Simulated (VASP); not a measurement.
# Nb3PbS6 (P6_3/mcm) in VASP: electric field gradients with LDA

Aim: the electric field gradients of Nb3PbS6 with LDA.

All numbers are computed with VASP 6.6.1; they aren't measurements. Logs are shortened: lines on timing, memory, paths and dates and some standing lists are left out, and cuts for length are marked.

### 1 The cell of the first run

Symmetry: P6_3/mcm, No. 193, hexagonal system. The conventional cell has a = 5.865 Å, b = 5.865 Å, c = 14.876 Å, α = 90.00°, β = 90.00°, γ = 120.00°. Nb (site symmetry -62m) has 6 S at 2.51 Å and 6 Nb at 3.39 Å within 3.4 Å. Within 3.4 Å of Nb (site symmetry -6) lie 6 S at 2.49 Å and 6 Nb at 3.39 Å. Pb (site symmetry -3m) has 6 S at 2.93 Å and 2 Nb at 3.72 Å within 3.9 Å. S (site symmetry m) has 3 Nb at 2.49 to 2.51 Å and 1 Pb at 2.93 Å and 7 S at 3.10 to 3.41 Å within 3.5 Å.

### 2 Electric field gradients, LDA

INCAR reads:

```
SYSTEM = Nb3PbS6
ALGO = Normal
EDIFF = 1E-8
ENCUT = 520
ISIF = 2
ISMEAR = -1
LASPH = .True.
LCHARG = .False.
LEFG = .True.
LREAL = Auto
LWAVE = .False.
NBANDS = 105
NELM = 100
PREC = Accurate
SIGMA = 0.05
```

KPOINTS reads:

```
k-points
0
Gamma
  7 7 3
  0 0 0
```

POSCAR reads:

```
Nb3PbS6
1.0
    5.8646668146      0.0000000000      0.0000000000
   -2.9323334073      5.0789504462      0.0000000000
    0.0000000000      0.0000000000     14.8763679000
Nb Pb S
6 2 12
Direct
    0.0000000000      0.0000000000      0.2500000000
    0.0000000000      0.0000000000      0.7500000000
    0.6666666667      0.3333333333      0.7500000000
    0.3333333333      0.6666666667      0.2500000000
    0.3333333333      0.6666666667      0.7500000000
    0.6666666667      0.3333333333      0.2500000000
    0.0000000000      0.0000000000      0.5000000000
    0.0000000000      0.0000000000      0.0000000000
    0.0000000000      0.6639773400      0.6456648300
    0.3360226600      0.3360226600      0.6456648300
    0.6639773400      0.0000000000      0.6456648300
    0.3360226600      0.0000000000      0.1456648300
    0.6639773400      0.0000000000      0.8543351700
    0.0000000000      0.3360226600      0.1456648300
    0.6639773400      0.6639773400      0.1456648300
    0.6639773400      0.6639773400      0.3543351700
    0.3360226600      0.0000000000      0.3543351700
    0.3360226600      0.3360226600      0.8543351700
    0.0000000000      0.6639773400      0.8543351700
    0.0000000000      0.3360226600      0.3543351700
```

Potentials or basis: VASP PAW LDA potentials, release 64 (Nb_sv, Pb_d, S).

Started as:

```bash
cat potpaw_LDA.64/Nb_sv/POTCAR potpaw_LDA.64/Pb_d/POTCAR potpaw_LDA.64/S/POTCAR > POTCAR
mpirun -np 1 vasp_std > vasp.out
```

OUTCAR:

```text
SYSTEM = Nb3PbS6
   EDIFF = 1E-8
   ENCUT = 520
   ISIF = 2
   ISMEAR = -1
   LASPH = .True.
   LREAL = Auto
   NELM = 100
   PREC = Accurate

 ion  position               nearest neighbor table
   1  0.000  0.000  0.250-  12 2.51  17 2.51  15 2.51  16 2.51  14 2.51  20 2.51
   2  0.000  0.000  0.750-  11 2.51  13 2.51   9 2.51  10 2.51  18 2.51  19 2.51
   3  0.667  0.333  0.750-  11 2.49  13 2.49   9 2.49  19 2.49  18 2.49  10 2.49
   4  0.333  0.667  0.250-  12 2.49  17 2.49  14 2.49  20 2.49  15 2.49  16 2.49
   5  0.333  0.667  0.750-   9 2.49  19 2.49  13 2.49  11 2.49  18 2.49  10 2.49
   6  0.667  0.333  0.250-  14 2.49  20 2.49  17 2.49  12 2.49  15 2.49  16 2.49
   7  0.000  0.000  0.500-  11 2.93  17 2.93   9 2.93  16 2.93  10 2.93  20 2.93
   8  0.000  0.000  0.000-  12 2.93  13 2.93  14 2.93  15 2.93  18 2.93  19 2.93
   9  0.000  0.664  0.646-   5 2.49   3 2.49   2 2.51   7 2.93
  10  0.336  0.336  0.646-   3 2.49   5 2.49   2 2.51   7 2.93
  11  0.664  0.000  0.646-   3 2.49   5 2.49   2 2.51   7 2.93
  12  0.336  0.000  0.146-   4 2.49   6 2.49   1 2.51   8 2.93
  13  0.664  0.000  0.854-   3 2.49   5 2.49   2 2.51   8 2.93
  14  0.000  0.336  0.146-   6 2.49   4 2.49   1 2.51   8 2.93
  15  0.664  0.664  0.146-   4 2.49   6 2.49   1 2.51   8 2.93
  16  0.664  0.664  0.354-   4 2.49   6 2.49   1 2.51   7 2.93
  17  0.336  0.000  0.354-   4 2.49   6 2.49   1 2.51   7 2.93
  18  0.336  0.336  0.854-   3 2.49   5 2.49   2 2.51   8 2.93
  19  0.000  0.664  0.854-   5 2.49   3 2.49   2 2.51   8 2.93
  20  0.000  0.336  0.354-   6 2.49   4 2.49   1 2.51   7 2.93

  LATTYP: Found a hexagonal cell.
 ALAT       =     5.8646668146
 C/A-ratio  =     2.5366092176

  Lattice vectors:

 A1 = (   5.8646668146,   0.0000000000,   0.0000000000)
 A2 = (  -2.9323334073,   5.0789504462,   0.0000000000)
 A3 = (   0.0000000000,   0.0000000000,  14.8763679000)

Analysis of symmetry for initial positions (statically):
=====================================================================
 Subroutine PRICEL returns:
 Original cell was already a primitive cell.

 Routine SETGRP: Setting up the symmetry group for a
 hexagonal supercell.

 Subroutine GETGRP returns: Found 24 space group operations
 (whereof 12 operations were pure point group operations)
 out of a pool of 24 trial point group operations.

The static configuration has the point symmetry D_3d.
 The point group associated with its full space group is D_6h.

Analysis of symmetry for dynamics (positions and initial velocities):
=====================================================================
 Subroutine PRICEL returns:
 Original cell was already a primitive cell.

 Routine SETGRP: Setting up the symmetry group for a
 hexagonal supercell.

 Subroutine GETGRP returns: Found 24 space group operations
 (whereof 12 operations were pure point group operations)
 out of a pool of 24 trial point group operations.

The dynamic configuration has the point symmetry D_3d.
 The point group associated with its full space group is D_6h.

 Subroutine INISYM returns: Found 24 space group operations
 (whereof 12 operations are pure point group operations),
 and found     1 'primitive' translations

----------------------------------------------------------------------------------------

                                     Primitive cell

  volume of cell :     443.1127

  direct lattice vectors                    reciprocal lattice vectors
     5.864666815  0.000000000  0.000000000     0.170512670  0.098445536  0.000000000
    -2.932333407  5.078950446  0.000000000     0.000000000  0.196891072  0.000000000
     0.000000000  0.000000000 14.876367900     0.000000000  0.000000000  0.067220709

  length of vectors
     5.864666815  5.864666815 14.876367900     0.196891072  0.196891072  0.067220709

  position of ions in fractional coordinates (direct lattice)
     0.000000000  0.000000000  0.250000000
     0.000000000  0.000000000  0.750000000
     0.666666667  0.333333333  0.750000000
     0.333333333  0.666666667  0.250000000
     0.333333333  0.666666667  0.750000000
     0.666666667  0.333333333  0.250000000
[... 12 lines left out ...]
     0.000000000  0.663977340  0.854335170
     0.000000000  0.336022660  0.354335170

  ion indices of the primitive-cell ions
   primitive index   ion index
                 1           1
[... 65 lines left out ...]
   number of dos      NEDOS =    301   number of ions     NIONS =     20
   total plane-waves  NPLWV = 258048
   dimension x,y,z NGX =    48 NGY =   48 NGZ =  112
   dimension x,y,z NGXF=    96 NGYF=   96 NGZF=  224
   ions per type =               6   2  12
   NGX,Y,Z   is equivalent  to a cutoff of  13.61, 13.61, 12.52 a.u.
   NGXF,Y,Z  is equivalent  to a cutoff of  27.21, 27.21, 25.03 a.u.
 SYSTEM =  Nb3PbS6
   PREC   = accura    normal or accurate (medium, high low for compatibility)
   ISTART =      0    job   : 0-new  1-cont  2-samecut
   ICHARG =      2    charge: 1-file 2-atom 10-const
   ISPIN  =      1    spin polarized calculation?
   LNONCOLLINEAR =      F non collinear calculations
   LSORBIT =      F    spin-orbit coupling
   LASPH  =      T    aspherical Exc in radial PAW
   ENCUT  =  520.0 eV  38.22 Ry    6.18 a.u.  10.90 10.90 27.66*2*pi/ulx,y,z
   NELM   =    100;   NELMIN=  2; NELMDL= -5     # of ELM steps
   EDIFF  = 0.1E-07   stopping-criterion for ELM
   LREAL  =      T    real-space projection
   EDIFFG = 0.1E-06   stopping-criterion for IOM
   NSW    =      0    number of steps for IOM
   IBRION =     -1    ionic relax: 0-MD 1-quasi-New 2-CG
   NFREE  =      0    steps in history (QN), initial steepest desc. (CG)
   ISIF   =      2    stress and relaxation
   ISYM   =      2    0-nonsym 1-usesym 2-fastsym
   POTIM  = 0.5000    time-step for ionic-motion
   TEBEG  =    0.0;   TEEND  =   0.0 temperature during run
   PSTRESS=    0.0 pullay stress
   NELECT =     178.0000    total number of electrons
   NUPDOWN=      -1.0000    fix difference up-down
   EMIN   =  10.00;   EMAX   =-10.00  energy-range for DOS
   EFERMI =   0.00;   METHOD = LEGACY
   ISMEAR =    -1;   SIGMA  =   0.05  broadening in eV -4-tet -1-fermi 0-gaus
   EFERMI_NEDOS =   21; number of points for ismear=-14 and -15
   IALGO  =     38    algorithm
   IMIX   =      4    mixing-type and parameters
     AMIX     =   0.40;   BMIX     =  1.00
     AMIX_MAG =   1.60;   BMIX_MAG =  1.00
  volume/ion in A,a.u.               =      22.16       149.51
  Fermi-wavevector in a.u.,A,eV,Ry     =   1.207935  2.282665 19.852342  1.459106
  Thomas-Fermi vector in A             =   2.343557
   LORBIT       =      0    0 simple, 1 ext, 2 COOP (PROOUT), +10 PAW based schemes
   GGA     = CA    functional components
   LHFCALC =     F    Hartree Fock is set to
   AEXX    =    0.0000 exact exchange contribution
   IVDW    =     0    specifies the selected vdW correction
   LEPSILON=     F    determine dielectric tensor
   LRPA    =     F    only Hartree local field effects (RPA)
 non-spin polarized calculation
  energy-cutoff  :      520.00
  volume of cell :      443.11
 maximum number of plane-waves:     11957
 NGX is ok and might be reduce to    48
   NGX = 21   NGY = 21   NGZ = 55

 number of electron     177.9999998 magnetization

 Free energy of the ion-electron system (eV)
  ---------------------------------------------------
  ext. energy  EPLUGINS =         0.00000000
  ---------------------------------------------------
  free energy    TOTEN  =      -155.01284324 eV

  energy without entropy =     -154.96006986  energy(sigma->0) =     -154.98645655

 E-fermi :   5.8393     XC(G=0): -10.1120

 val. band max:        5.8341033407   @ k =   0.1429   0.0000   0.0000
 cond. band min:       5.8485967058   @ k =   0.2857   0.0000   0.3333
 fundamental gap:      0.0144933650
 Fermi energy:         5.8393491651

 k-point     1 :       0.0000    0.0000    0.0000
  band No.  band energies     occupation
      1     -48.9210      2.00000
      2     -48.9210      2.00000
      3     -48.8899      2.00000
      4     -48.8899      2.00000
      5     -48.8827      2.00000
      6     -48.8827      2.00000
[... 1653 lines left out ...]
    100       8.3192      0.00000
    101       8.3650      0.00000
 [bands above 101 left out]

------------------------ aborting loop because EDIFF is reached ----------------------------------------

  FORCE on cell =-STRESS in cart. coord.  units (eV):
  Direction    XX          YY          ZZ          XY          YZ          ZX
  --------------------------------------------------------------------------------------
  -------------------------------------------------------------------------------------
  Total      -17.7107453    -17.7107453    -16.1671598     -0.0000000      0.0000000      0.0000000
  in kB      -64.0373262    -64.0373262    -58.4561331     -0.0000000      0.0000000      0.0000000
  external PRESSURE =     -62.1769285 kB  Pullay stress =       0.0000000 kB

 VOLUME and BASIS-vectors are now :
 -----------------------------------------------------------------------------
  energy-cutoff  :      520.00
  volume of cell :      443.11
      direct lattice vectors                 reciprocal lattice vectors
     5.864666815  0.000000000  0.000000000     0.170512670  0.098445536  0.000000000
    -2.932333407  5.078950446  0.000000000     0.000000000  0.196891072  0.000000000
     0.000000000  0.000000000 14.876367900     0.000000000  0.000000000  0.067220709

 POSITION                                       TOTAL-FORCE (eV/Angst)
 -----------------------------------------------------------------------------------
      0.00000      0.00000      3.71909         0.000000     -0.000000      0.000000
      0.00000      0.00000     11.15728         0.000000     -0.000000      0.000000
      2.93233      1.69298     11.15728         0.000000     -0.000000      0.000000
     -0.00000      3.38597      3.71909         0.000000     -0.000000      0.000000
     -0.00000      3.38597     11.15728         0.000000     -0.000000      0.000000
      2.93233      1.69298      3.71909         0.000000     -0.000000      0.000000
[... 12 lines left out ...]
     -1.94700      3.37231     12.70940        -0.029725      0.051485     -0.507165
     -0.98533      1.70664      5.27122         0.029725     -0.051485     -0.507165
 -----------------------------------------------------------------------------------
    total drift:                               -0.000000      0.000000      0.000000

  FREE ENERGIE OF THE ION-ELECTRON SYSTEM (eV)
  ---------------------------------------------------
  free  energy   TOTEN  =      -155.0128432356 eV

  energy  without entropy=     -154.9600698560  energy(sigma->0) =     -154.98645655

 Electric field gradients (V/A^2)
---------------------------------------------------------------------
 ion       V_xx      V_yy      V_zz      V_xy      V_xz      V_yz
---------------------------------------------------------------------
   1      23.945    23.946   -47.891     0.001    -0.000     0.000
   2      23.945    23.946   -47.891     0.001    -0.000     0.000
   3      17.360    17.361   -34.721     0.001     0.000     0.000
   4      17.360    17.361   -34.721     0.001     0.000    -0.000
   5      17.360    17.361   -34.721     0.001     0.000     0.000
   6      17.360    17.361   -34.721     0.001     0.000     0.000
[... 12 lines left out ...]
  19       2.868     9.736   -12.604    -5.948    -9.656    16.725
  20       2.868     9.736   -12.604    -5.948     9.656   -16.725
---------------------------------------------------------------------

 Electric field gradients after diagonalization (V/A^2)
 (convention: |V_zz| > |V_xx| > |V_yy|)
----------------------------------------------------------------------
 ion       V_xx      V_yy      V_zz     asymmetry (V_yy - V_xx)/ V_zz
----------------------------------------------------------------------
   1      23.946    23.945   -47.891       0.000
   2      23.946    23.945   -47.891       0.000
   3      17.361    17.360   -34.721       0.000
   4      17.361    17.360   -34.721       0.000
   5      17.361    17.360   -34.721       0.000
   6      17.361    17.360   -34.721       0.000
[... 12 lines left out ...]
  19     -22.934    -0.567    23.501       0.952
  20     -22.934    -0.567    23.501       0.952
----------------------------------------------------------------------

           NMR quadrupolar parameters

 Cq : quadrupolar parameter    Cq=e*Q*V_zz/h
 eta: asymmetry parameters     (V_yy - V_xx)/ V_zz
 Q  : nuclear electric quadrupole moment in mb (millibarn)
----------------------------------------------------------------------
 ion       Cq(MHz)       eta       Q (mb)
----------------------------------------------------------------------
   1      -0.116       0.000       1.000
   2      -0.116       0.000       1.000
   3      -0.084       0.000       1.000
   4      -0.084       0.000       1.000
   5      -0.084       0.000       1.000
   6      -0.084       0.000       1.000
[... 12 lines left out ...]
  19       0.057       0.952       1.000
  20       0.057       0.952       1.000
----------------------------------------------------------------------
```

Wall time 30 min (1 thread of Intel Xeon Platinum 8488C (Sapphire Rapids), shared host); peak memory 0.69 GiB.

Results:

```yaml
Free_energy: -155.0128 eV
Pressure: -6.2 GPa
Largest_force: 0.511 eV/Å
Band_gap_on_the_k_mesh: zero (bands 89 and 90 overlap by 1.09 eV)
Largest_electric_field_gradient_by_atom: Nb -47.9, -34.7 (each value once); Pb -40.2; S +23.5 V/Å²
```

Forces in eV/Å, atoms in the order of the input:
```
Nb   0.000  0.000  0.000
Nb   0.000  0.000  0.000
Nb   0.000  0.000  0.000
Nb   0.000  0.000  0.000
Nb   0.000  0.000  0.000
Nb   0.000  0.000  0.000
Pb   0.000  0.000  0.000
Pb   0.000  0.000  0.000
S   -0.030  0.051  0.507
S   -0.030 -0.051  0.507
S    0.059  0.000  0.507
S   -0.059  0.000  0.507
S    0.059  0.000 -0.507
S    0.030 -0.051  0.507
S    0.030  0.051  0.507
S    0.030  0.051 -0.507
S   -0.059  0.000 -0.507
S   -0.030 -0.051 -0.507
S   -0.030  0.051 -0.507
S    0.030 -0.051 -0.507
```

Electric field gradients, principal values (V/Å²):
| atom | least | middle | greatest (by size) |
| --- | --- | --- | --- |
| 1 Nb | 23.945 | 23.946 | -47.891 |
| 2 Nb | 23.945 | 23.946 | -47.891 |
| 3 Nb | 17.360 | 17.361 | -34.721 |
| 4 Nb | 17.360 | 17.361 | -34.721 |
| 5 Nb | 17.360 | 17.361 | -34.721 |
| 6 Nb | 17.360 | 17.361 | -34.721 |
| 7 Pb | 20.112 | 20.112 | -40.224 |
| 8 Pb | 20.112 | 20.112 | -40.224 |
| 9 S | -0.567 | -22.934 | 23.501 |
| 10 S | -0.566 | -22.935 | 23.501 |
| 11 S | -0.567 | -22.934 | 23.501 |
| 12 S | -0.567 | -22.934 | 23.501 |
| 13 S | -0.567 | -22.934 | 23.501 |
| 14 S | -0.567 | -22.934 | 23.501 |
| 15 S | -0.566 | -22.935 | 23.501 |
| 16 S | -0.566 | -22.935 | 23.501 |
| 17 S | -0.567 | -22.934 | 23.501 |
| 18 S | -0.566 | -22.935 | 23.501 |
| 19 S | -0.567 | -22.934 | 23.501 |
| 20 S | -0.567 | -22.934 | 23.501 |

Caveat: the cell stands under tension; without QUAD_EFG the Cq values of the log hold for a quadrupole moment of 1 mb, not for the nuclei; spin-orbit coupling is left out, which moves the levels of the heavy elements.
